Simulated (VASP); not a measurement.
# CaFe2P2 (I4/mmm) in VASP: single point with PBEsol

Aim: the single point of CaFe2P2 with PBEsol.

Program: VASP 6.6.1. These are calculated values, not measurements. Logs are shortened: lines on timing, memory, paths and dates and some standing lists are left out, and cuts for length are marked.

## (1) The cell of the first run

The structure is tetragonal, space group I4/mmm (No. 139). The conventional cell has a = 3.787 Å, b = 3.787 Å, c = 9.643 Å, α = 90.00°, β = 90.00°, γ = 90.00°. Within 3.9 Å of Ca (site symmetry 4/mmm) lie 10 P at 2.99 to 3.49 Å and 8 Fe at 3.07 Å and 4 Ca at 3.79 Å. Fe (site symmetry -4m2) has 4 P at 2.18 Å and 4 Fe at 2.68 Å within 2.9 Å. P (site symmetry 4mm) has 4 Fe at 2.18 Å and 1 P at 2.66 Å and 4 Ca at 2.99 Å within 3.0 Å.

## (2) Single point, PBEsol

File INCAR:

```
PREC = Accurate ; ENCUT = 690
EDIFF = 1E-6 ; ISMEAR = 0
SIGMA = 0.1 ; LREAL = False
LASPH = True ; NELM = 120
ALGO = Normal ; ISIF = 2
LWAVE = False ; LCHARG = True
GGA = PS ; LELF = True
LVHAR = True ; NBANDS = 34
GGA_COMPAT = False
```

File KPOINTS:

```
Automatic mesh
0
Gamma
  14 14 14
```

File POSCAR:

```
CaFe2P2
1.0
   -1.8934285762      1.8934285762      4.8212865868
    1.8934285762     -1.8934285762      4.8212865868
    1.8934285762      1.8934285762     -4.8212865868
Ca Fe P
1 2 2
Direct
    0.0000000000      0.0000000000      0.0000000000
    0.7500000000      0.2500000000      0.5000000000
    0.2500000000      0.7500000000      0.5000000000
    0.3620165514      0.3620165514      0.0000000000
    0.6379834486      0.6379834486      0.0000000000
```

Potentials or basis: VASP PAW PBE potentials, release 64 (Ca_sv, Fe_sv, P).

Launch:

```console
$ cat potpaw_PBE.64/Ca_sv/POTCAR potpaw_PBE.64/Fe_sv/POTCAR potpaw_PBE.64/P/POTCAR > POTCAR
$ mpirun -np 1 vasp_std > vasp.out
```

OUTCAR:

```text
PREC = Accurate
   ENCUT = 690
   EDIFF = 1E-6
   ISMEAR = 0
   LREAL = False
   LASPH = True
   NELM = 120
   ISIF = 2
   GGA = PS

 ion  position               nearest neighbor table
   1  0.000  0.000  0.000-   5 2.99   5 2.99   5 2.99   4 2.99   5 2.99   4 2.99   4 2.99   4 2.99

   2  0.750  0.250  0.500-   4 2.18   5 2.18   4 2.18   5 2.18
   3  0.250  0.750  0.500-   4 2.18   5 2.18   4 2.18   5 2.18
   4  0.362  0.362  0.000-   3 2.18   2 2.18   2 2.18   3 2.18   5 2.66   1 2.99   1 2.99   1 2.99
                             1 2.99
   5  0.638  0.638  0.000-   3 2.18   2 2.18   2 2.18   3 2.18   4 2.66   1 2.99   1 2.99   1 2.99
                             1 2.99

  LATTYP: Found a body centered tetragonal cell.
 ALAT       =     3.7868571524
 C/A-ratio  =     2.5463260919

  Lattice vectors:

 A1 = (  -1.8934285762,   1.8934285762,   4.8212865868)
 A2 = (   1.8934285762,  -1.8934285762,   4.8212865868)
 A3 = (   1.8934285762,   1.8934285762,  -4.8212865868)

Analysis of symmetry for initial positions (statically):
=====================================================================
 Subroutine PRICEL returns:
 Original cell was already a primitive cell.

 Routine SETGRP: Setting up the symmetry group for a
 body centered tetragonal supercell.

 Subroutine GETGRP returns: Found 16 space group operations
 (whereof 16 operations were pure point group operations)
 out of a pool of 16 trial point group operations.

The static configuration has the point symmetry D_4h.

Analysis of symmetry for dynamics (positions and initial velocities):
=====================================================================
 Subroutine PRICEL returns:
 Original cell was already a primitive cell.

 Routine SETGRP: Setting up the symmetry group for a
 body centered tetragonal supercell.

 Subroutine GETGRP returns: Found 16 space group operations
 (whereof 16 operations were pure point group operations)
 out of a pool of 16 trial point group operations.

The dynamic configuration has the point symmetry D_4h.

 Subroutine INISYM returns: Found 16 space group operations
 (whereof 16 operations are pure point group operations),
 and found     1 'primitive' translations

----------------------------------------------------------------------------------------

                                     Primitive cell

  volume of cell :      69.1386

  direct lattice vectors                    reciprocal lattice vectors
    -1.893428576  1.893428576  4.821286587     0.000000000  0.264071223  0.103706758
[... 95 lines left out ...]
   NSW    =      0    number of steps for IOM
   IBRION =     -1    ionic relax: 0-MD 1-quasi-New 2-CG
   NFREE  =      0    steps in history (QN), initial steepest desc. (CG)
   ISIF   =      2    stress and relaxation
   ISYM   =      2    0-nonsym 1-usesym 2-fastsym
   POTIM  = 0.5000    time-step for ionic-motion
   TEBEG  =    0.0;   TEEND  =   0.0 temperature during run
   PSTRESS=    0.0 pullay stress
   NELECT =      52.0000    total number of electrons
   NUPDOWN=      -1.0000    fix difference up-down
   EMIN   =  10.00;   EMAX   =-10.00  energy-range for DOS
   EFERMI =   0.00;   METHOD = LEGACY
   ISMEAR =     0;   SIGMA  =   0.10  broadening in eV -4-tet -1-fermi 0-gaus
   EFERMI_NEDOS =   21; number of points for ismear=-14 and -15
   IALGO  =     38    algorithm
   IMIX   =      4    mixing-type and parameters
     AMIX     =   0.40;   BMIX     =  1.00
     AMIX_MAG =   1.60;   BMIX_MAG =  1.00
  volume/ion in A,a.u.               =      13.83        93.31
  Fermi-wavevector in a.u.,A,eV,Ry     =   1.488798  2.813420 30.157565  2.216519
  Thomas-Fermi vector in A             =   2.601787
   LORBIT       =      0    0 simple, 1 ext, 2 COOP (PROOUT), +10 PAW based schemes
   GGA     = PS    functional components
   LHFCALC =     F    Hartree Fock is set to
   AEXX    =    0.0000 exact exchange contribution
   IVDW    =     0    specifies the selected vdW correction
   LEPSILON=     F    determine dielectric tensor
   LRPA    =     F    only Hartree local field effects (RPA)
 non-spin polarized calculation
 Gauss-broadening in eV      SIGMA  =   0.10
  energy-cutoff  :      690.00
  volume of cell :       69.14
 maximum number of plane-waves:      2884
   NGX = 23   NGY = 23   NGZ = 23

 number of electron      51.9999988 magnetization

 Free energy of the ion-electron system (eV)
  ---------------------------------------------------
  ext. energy  EPLUGINS =         0.00000000
  ---------------------------------------------------
  free energy    TOTEN  =       -36.52309123 eV

  energy without entropy =      -36.51355802  energy(sigma->0) =      -36.51832463

 E-fermi :   9.5048     XC(G=0): -12.0514

 val. band max:        9.5036515170   @ k =  -0.4286  -0.4286   0.1429
 cond. band min:       9.5211605272   @ k =  -0.2857   0.2857   0.2143
 fundamental gap:      0.0175090102
 Fermi energy:         9.5048169583

 k-point     1 :       0.0000    0.0000    0.0000
  band No.  band energies     occupation
      1     -76.9360      2.00000
      2     -76.9099      2.00000
      3     -43.3107      2.00000
      4     -43.3107      2.00000
      5     -43.1875      2.00000
      6     -43.1875      2.00000
[... 877 lines left out ...]
     33      14.4117      0.00000
     34      14.6223      0.00000

 [... further k-points ...]

------------------------ aborting loop because EDIFF is reached ----------------------------------------

  FORCE on cell =-STRESS in cart. coord.  units (eV):
  Direction    XX          YY          ZZ          XY          YZ          ZX
  --------------------------------------------------------------------------------------
  -------------------------------------------------------------------------------------
  Total       -0.1178708     -0.1178708     -0.0823586      0.0000000     -0.0000000      0.0000000
  in kB       -2.7314685     -2.7314685     -1.9085283      0.0000000     -0.0000000      0.0000000
  external PRESSURE =      -2.4571551 kB  Pullay stress =       0.0000000 kB

 VOLUME and BASIS-vectors are now :
 -----------------------------------------------------------------------------
  energy-cutoff  :      690.00
  volume of cell :       69.14
      direct lattice vectors                 reciprocal lattice vectors
    -1.893428576  1.893428576  4.821286587     0.000000000  0.264071223  0.103706758
     1.893428576 -1.893428576  4.821286587     0.264071223  0.000000000  0.103706758
     1.893428576  1.893428576 -4.821286587     0.264071223  0.264071223  0.000000000

 POSITION                                       TOTAL-FORCE (eV/Angst)
 -----------------------------------------------------------------------------------
      0.00000      0.00000      0.00000        -0.000000     -0.000000      0.000000
     -0.00000      1.89343      2.41064        -0.000000     -0.000000      0.000000
      1.89343     -0.00000      2.41064        -0.000000     -0.000000      0.000000
      0.00000      0.00000      3.49077         0.000000      0.000000     -0.035214
      0.00000      0.00000      6.15180        -0.000000     -0.000000      0.035214
 -----------------------------------------------------------------------------------
    total drift:                                0.000000     -0.000000      0.000000

  FREE ENERGIE OF THE ION-ELECTRON SYSTEM (eV)
  ---------------------------------------------------
  free  energy   TOTEN  =       -36.5230912305 eV

  energy  without entropy=      -36.5135580202  energy(sigma->0) =      -36.51832463
```

OSZICAR:

```text
N       E                     dE             d eps       ncg     rms          rms(c)
DAV:   1     0.102318838140E+04    0.10232E+04   -0.33903E+04 16592   0.232E+03
DAV:   2     0.540782479473E+02   -0.96911E+03   -0.94601E+03 16592   0.772E+02
DAV:   3    -0.358066341027E+02   -0.89885E+02   -0.87392E+02 22426   0.255E+02
DAV:   4    -0.407888117062E+02   -0.49822E+01   -0.49154E+01 27266   0.727E+01
DAV:   5    -0.410437769384E+02   -0.25497E+00   -0.25427E+00 26464   0.129E+01    0.268E+01
DAV:   6    -0.513893802666E+02   -0.10346E+02   -0.13070E+02 25042   0.132E+02    0.493E+01
DAV:   7    -0.363354743255E+02    0.15054E+02   -0.60615E+01 23996   0.968E+01    0.785E+00
DAV:   8    -0.366044236729E+02   -0.26895E+00   -0.48578E+00 24296   0.127E+01    0.318E+00
DAV:   9    -0.365277277553E+02    0.76696E-01   -0.40760E-01 27544   0.540E+00    0.168E+00
DAV:  10    -0.365244045743E+02    0.33232E-02   -0.34351E-02 25336   0.116E+00    0.102E+00
DAV:  11    -0.365233608626E+02    0.10437E-02   -0.33463E-03 29606   0.430E-01    0.460E-01
DAV:  12    -0.365230955083E+02    0.26535E-03   -0.74989E-04 23296   0.202E-01    0.132E-01
DAV:  13    -0.365230922048E+02    0.33035E-05   -0.72218E-05 24004   0.664E-02    0.553E-02
DAV:  14    -0.365230914025E+02    0.80239E-06   -0.23069E-05 26088   0.527E-02    0.160E-02
DAV:  15    -0.365230912305E+02    0.17193E-06   -0.29742E-06 18306   0.178E-02
   1 F= -.36523091E+02 E0= -.36518325E+02  d E =-.953321E-02
```

stdout:

```text
POSCAR found type information on POSCAR CaFeP
 POSCAR found :  3 types and       5 ions
 scaLAPACK will be used
 -----------------------------------------------------------------------------
|                                                                             |
|                                                                             |
|     You enforced a specific xc type in the INCAR file but a different       |
|     I HOPE YOU KNOW WHAT YOU ARE DOING!                                     |
|                                                                             |
 -----------------------------------------------------------------------------

 LDA part: xc-table for (Slater+PW92), standard interpolation
 POSCAR, INCAR and KPOINTS ok, starting setup
 FFT: planning ... GRIDC
 FFT: planning ... GRID_SOFT
 FFT: planning ... GRID
 WAVECAR not read
 entering main loop
```

Run time: 14 min. Hardware: 1 thread of Intel Xeon 6975P-C (Granite Rapids), shared host; peak memory 0.92 GiB.

What came out:

```
Free energy            : -36.5231 eV
Pressure               : -0.2 GPa
Largest force          : 0.035 eV/Å
Band gap on the k mesh : zero (bands 26 and 27 overlap by 1.44 eV)
```

Forces in eV/Å, atoms in the order of the input:
```
Ca   0.000  0.000  0.000
Fe   0.000  0.000  0.000
Fe   0.000  0.000  0.000
P    0.000  0.000 -0.035
P    0.000  0.000  0.035
```

Levels at points of the mesh, in eV from the Fermi level:
| k point | band 24 | band 25 | band 26 | band 27 | band 28 | band 29 |
| --- | --- | --- | --- | --- | --- | --- |
| (0.00, 0.00, 0.00) | -0.41 | -0.25 | -0.25 | 0.58 | 0.71 | 2.30 |
| (0.50, 0.00, 0.00) | -1.54 | -0.98 | -0.58 | 0.84 | 1.70 | 1.89 |
| (0.50, 0.50, 0.00) | -1.04 | -0.83 | -0.62 | -0.59 | 0.81 | 0.85 |
| (0.50, 0.50, 0.50) | -0.04 | -0.04 | 0.22 | 0.58 | 1.98 | 2.09 |

Caveat: the PAW data sets were made with another functional, which shifts forces and pressure a little; the run has no spin polarisation.
